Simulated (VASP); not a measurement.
# Na3Ca (Pm-3m) in VASP: further runs, part 2 of 2

VASP 6.6.1. The steps go on from the part before.

## Step 3: Single point, PBEsol

Input file INCAR:

```
SYSTEM = Na3Ca
PREC     = Accurate       ! precision mode
ENCUT    = 500            ! plane-wave cutoff, eV
EDIFF    = 1E-6           ! SCF threshold, eV
ISMEAR   = 1              ! smearing method
SIGMA    = 0.1            ! smearing width, eV
LREAL    = .FALSE.        ! projectors in reciprocal space
LASPH    = .TRUE.         ! aspherical terms in the spheres
NELM     = 120            ! most SCF steps
ALGO     = Normal         ! electronic algorithm
ISIF     = 2              ! what is computed and relaxed
LWAVE    = .FALSE.        ! write WAVECAR
LCHARG   = .FALSE.        ! write CHGCAR
GGA      = PS             ! functional
NBANDS   = 24             ! bands
GGA_COMPAT= .FALSE.
```

Input file KPOINTS:

```
regular mesh
0
G
  3 3 3
  0 0 0
```

Input file POSCAR:

```
Na3Ca
1.0
    5.3546260000      0.0000000000      0.0000000000
    0.0000000000      5.3546260000      0.0000000000
    0.0000000000      0.0000000000      5.3546260000
Na Ca
3 1
Direct
    0.0000000000      0.5000000000      0.5000000000
    0.5000000000      0.0000000000      0.5000000000
    0.5000000000      0.5000000000      0.0000000000
    0.0000000000      0.0000000000      0.0000000000
```

Potentials or basis: VASP PAW PBE potentials, release 64 (Na_pv, Ca_sv).

Command:

```sh
> cat potpaw_PBE.64/Na_pv/POTCAR potpaw_PBE.64/Ca_sv/POTCAR > POTCAR
> mpirun -np 1 vasp_std > vasp.out
```

OUTCAR:

```text
SYSTEM = Na3Ca
   PREC = Accurate
   ENCUT = 500
   EDIFF = 1E-6
   ISMEAR = 1
   LREAL = .FALSE.
   LASPH = .TRUE.
   NELM = 120
   ISIF = 2
   GGA = PS

 ion  position               nearest neighbor table
   1  0.000  0.500  0.500-
   2  0.500  0.000  0.500-
   3  0.500  0.500  0.000-
   4  0.000  0.000  0.000-

  LATTYP: Found a simple cubic cell.
 ALAT       =     5.3546260000

  Lattice vectors:

 A1 = (   5.3546260000,   0.0000000000,   0.0000000000)
 A2 = (   0.0000000000,   5.3546260000,   0.0000000000)
 A3 = (   0.0000000000,   0.0000000000,   5.3546260000)

Analysis of symmetry for initial positions (statically):
=====================================================================
 Subroutine PRICEL returns:
 Original cell was already a primitive cell.

 Routine SETGRP: Setting up the symmetry group for a
 simple cubic supercell.

 Subroutine GETGRP returns: Found 48 space group operations
 (whereof 48 operations were pure point group operations)
 out of a pool of 48 trial point group operations.

The static configuration has the point symmetry O_h .

Analysis of symmetry for dynamics (positions and initial velocities):
=====================================================================
 Subroutine PRICEL returns:
 Original cell was already a primitive cell.

 Routine SETGRP: Setting up the symmetry group for a
 simple cubic supercell.

 Subroutine GETGRP returns: Found 48 space group operations
 (whereof 48 operations were pure point group operations)
 out of a pool of 48 trial point group operations.

The dynamic configuration has the point symmetry O_h .

 Subroutine INISYM returns: Found 48 space group operations
 (whereof 48 operations are pure point group operations),
 and found     1 'primitive' translations

----------------------------------------------------------------------------------------

                                     Primitive cell

  volume of cell :     153.5279

  direct lattice vectors                    reciprocal lattice vectors
     5.354626000  0.000000000  0.000000000     0.186754406  0.000000000  0.000000000
     0.000000000  5.354626000  0.000000000     0.000000000  0.186754406  0.000000000
     0.000000000  0.000000000  5.354626000     0.000000000  0.000000000  0.186754406

  length of vectors
     5.354626000  5.354626000  5.354626000     0.186754406  0.186754406  0.186754406

  position of ions in fractional coordinates (direct lattice)
     0.000000000  0.500000000  0.500000000
     0.500000000  0.000000000  0.500000000
     0.500000000  0.500000000  0.000000000
     0.000000000  0.000000000  0.000000000

  ion indices of the primitive-cell ions
   primitive index   ion index
                 1           1
                 2           2
                 3           3
                 4           4

----------------------------------------------------------------------------------------

 KPOINTS: regular mesh

Automatic generation of k-mesh.
 Grid dimensions read from file:
 generate k-points for:    3    3    3

 Generating k-lattice:

  Cartesian coordinates                     Fractional coordinates (reciprocal lattice)
     0.062251469  0.000000000  0.000000000     0.333333333  0.000000000  0.000000000
     0.000000000  0.062251469  0.000000000     0.000000000  0.333333333  0.000000000
     0.000000000  0.000000000  0.062251469     0.000000000  0.000000000  0.333333333

  Length of vectors
     0.062251469  0.062251469  0.062251469

  Shift w.r.t. Gamma in fractional coordinates (k-lattice)
     0.000000000  0.000000000  0.000000000

 Subroutine IBZKPT returns following result:
 ===========================================

 Found      4 irreducible k-points:

 Following reciprocal coordinates:
            Coordinates               Weight
  0.000000  0.000000  0.000000      1.000000
  0.333333  0.000000  0.000000      6.000000
  0.333333  0.333333  0.000000     12.000000
  0.333333  0.333333  0.333333      8.000000
   k-points           NKPTS =      4   k-points in BZ     NKDIM =      4   number of bands    NBANDS=     24
   number of dos      NEDOS =    301   number of ions     NIONS =      4
   total plane-waves  NPLWV =  64000
   dimension x,y,z NGX =    40 NGY =   40 NGZ =   40
   dimension x,y,z NGXF=    80 NGYF=   80 NGZF=   80
   ions per type =               3   1
   NGX,Y,Z   is equivalent  to a cutoff of  12.42, 12.42, 12.42 a.u.
   NGXF,Y,Z  is equivalent  to a cutoff of  24.84, 24.84, 24.84 a.u.
 SYSTEM =  Na3Ca
   PREC   = accura    normal or accurate (medium, high low for compatibility)
   ISTART =      0    job   : 0-new  1-cont  2-samecut
   ICHARG =      2    charge: 1-file 2-atom 10-const
   ISPIN  =      1    spin polarized calculation?
   LNONCOLLINEAR =      F non collinear calculations
   LSORBIT =      F    spin-orbit coupling
   LASPH  =      T    aspherical Exc in radial PAW
   ENCUT  =  500.0 eV  36.75 Ry    6.06 a.u.   9.76  9.76  9.76*2*pi/ulx,y,z
   NELM   =    120;   NELMIN=  2; NELMDL= -5     # of ELM steps
   EDIFF  = 0.1E-05   stopping-criterion for ELM
   LREAL  =      F    real-space projection
   EDIFFG = 0.1E-04   stopping-criterion for IOM
   NSW    =      0    number of steps for IOM
   IBRION =     -1    ionic relax: 0-MD 1-quasi-New 2-CG
   NFREE  =      0    steps in history (QN), initial steepest desc. (CG)
   ISIF   =      2    stress and relaxation
   ISYM   =      2    0-nonsym 1-usesym 2-fastsym
   POTIM  = 0.5000    time-step for ionic-motion
   TEBEG  =    0.0;   TEEND  =   0.0 temperature during run
   PSTRESS=    0.0 pullay stress
   NELECT =      31.0000    total number of electrons
   NUPDOWN=      -1.0000    fix difference up-down
   EMIN   =  10.00;   EMAX   =-10.00  energy-range for DOS
   EFERMI =   0.00;   METHOD = LEGACY
   ISMEAR =     1;   SIGMA  =   0.10  broadening in eV -4-tet -1-fermi 0-gaus
   EFERMI_NEDOS =   21; number of points for ismear=-14 and -15
   IALGO  =     38    algorithm
   IMIX   =      4    mixing-type and parameters
     AMIX     =   0.40;   BMIX     =  1.00
     AMIX_MAG =   1.60;   BMIX_MAG =  1.00
  volume/ion in A,a.u.               =      38.38       259.01
  Fermi-wavevector in a.u.,A,eV,Ry     =   0.960431  1.814952 12.550396  0.922428
  Thomas-Fermi vector in A             =   2.089715
   LORBIT       =      0    0 simple, 1 ext, 2 COOP (PROOUT), +10 PAW based schemes
   GGA     = PS    functional components
   LHFCALC =     F    Hartree Fock is set to
   AEXX    =    0.0000 exact exchange contribution
   IVDW    =     0    specifies the selected vdW correction
   LEPSILON=     F    determine dielectric tensor
   LRPA    =     F    only Hartree local field effects (RPA)
 non-spin polarized calculation
 Methfessel and Paxton  Order N= 1 SIGMA  =   0.10
  energy-cutoff  :      500.00
  volume of cell :      153.53
 maximum number of plane-waves:      3922
 NGX is ok and might be reduce to    40
   NGX = 19   NGY = 19   NGZ = 19

 number of electron      30.9999923 magnetization

 Free energy of the ion-electron system (eV)
  ---------------------------------------------------
  ext. energy  EPLUGINS =         0.00000000
  ---------------------------------------------------
  free energy    TOTEN  =        -5.94830452 eV

  energy without entropy =       -5.93057767  energy(sigma->0) =       -5.94239557

 E-fermi :   0.5828     XC(G=0):  -6.8867

 val. band max:        0.5694220620   @ k =   0.3333   0.3333   0.3333
 cond. band min:       0.6411757767   @ k =   0.3333   0.3333   0.3333
 fundamental gap:      0.0717537147
 Fermi energy:         0.5828425304

 k-point     1 :       0.0000    0.0000    0.0000
  band No.  band energies     occupation
      1     -41.9514      2.00000
      2     -23.7696      2.00000
      3     -23.7696      2.00000
      4     -23.7696      2.00000
      5     -23.7507      2.00000
      6     -23.7507      2.00000
[... 16 lines left out ...]
     23       3.0123      0.00000
     24       5.5550      0.00000

 k-point     2 :       0.3333    0.0000    0.0000
  band No.  band energies     occupation
      1     -41.9514      2.00000
      2     -23.7670      2.00000
      3     -23.7670      2.00000
      4     -23.7647      2.00000
      5     -23.7520      2.00000
      6     -23.7520      2.00000
[... 16 lines left out ...]
     23       3.9085      0.00000
     24       5.2318      0.00000

 k-point     3 :       0.3333    0.3333    0.0000
  band No.  band energies     occupation
      1     -41.9514      2.00000
      2     -23.7699      2.00000
      3     -23.7642      2.00000
      4     -23.7594      2.00000
      5     -23.7584      2.00000
      6     -23.7520      2.00000
[... 16 lines left out ...]
     23       3.9442      0.00000
     24       5.1396      0.00000

 k-point     4 :       0.3333    0.3333    0.3333
  band No.  band energies     occupation
      1     -41.9514      2.00000
      2     -23.7759      2.00000
      3     -23.7607      2.00000
      4     -23.7607      2.00000
      5     -23.7600      2.00000
      6     -23.7550      2.00000
[... 16 lines left out ...]
     23       3.1168      0.00000
     24       4.6704      0.00000

------------------------ aborting loop because EDIFF is reached ----------------------------------------

  FORCE on cell =-STRESS in cart. coord.  units (eV):
  Direction    XX          YY          ZZ          XY          YZ          ZX
  --------------------------------------------------------------------------------------
  -------------------------------------------------------------------------------------
  Total       -0.2159391     -0.2159391     -0.2159391     -0.0000000     -0.0000000      0.0000000
  in kB       -2.2534834     -2.2534834     -2.2534834     -0.0000000     -0.0000000      0.0000000
  external PRESSURE =      -2.2534834 kB  Pullay stress =       0.0000000 kB

 VOLUME and BASIS-vectors are now :
 -----------------------------------------------------------------------------
  energy-cutoff  :      500.00
  volume of cell :      153.53
      direct lattice vectors                 reciprocal lattice vectors
     5.354626000  0.000000000  0.000000000     0.186754406  0.000000000  0.000000000
     0.000000000  5.354626000  0.000000000     0.000000000  0.186754406  0.000000000
     0.000000000  0.000000000  5.354626000     0.000000000  0.000000000  0.186754406

 POSITION                                       TOTAL-FORCE (eV/Angst)
 -----------------------------------------------------------------------------------
      0.00000      2.67731      2.67731         0.000000      0.000000      0.000000
      2.67731      0.00000      2.67731         0.000000      0.000000      0.000000
      2.67731      2.67731      0.00000         0.000000      0.000000      0.000000
      0.00000      0.00000      0.00000         0.000000      0.000000      0.000000
 -----------------------------------------------------------------------------------
    total drift:                               -0.000000      0.000000     -0.000000

  FREE ENERGIE OF THE ION-ELECTRON SYSTEM (eV)
  ---------------------------------------------------
  free  energy   TOTEN  =        -5.9483045220 eV

  energy  without entropy=       -5.9305776689  energy(sigma->0) =       -5.94239557
```

It took 16 s on 1 thread of Intel Xeon 8481C, shared host; peak memory 0.23 GiB.

What came out:

```yaml
Free_energy: -5.9483 eV
Pressure: -0.2 GPa
Band_gap_on_the_k_mesh: zero (an odd number of electrons rules out a gap without spin polarisation)
```

Levels at points of the mesh, in eV from the Fermi level:
```csv
k point,band 11,band 12,band 13,band 14,band 15,band 16,band 17,band 18,band 19,band 20
"(0.00, 0.00, 0.00)",-23.57,-23.57,-23.57,-3.37,0.69,0.69,1.67,1.67,1.67,2.05
```

Caveat: the k points lie up to 0.39 Å⁻¹ apart, too coarse for converged energies and pressures of a metal; the PAW data sets were made with another functional, which shifts forces and pressure a little.

The gap in the log of VASP goes by the Fermi energy; the results here count the filled bands.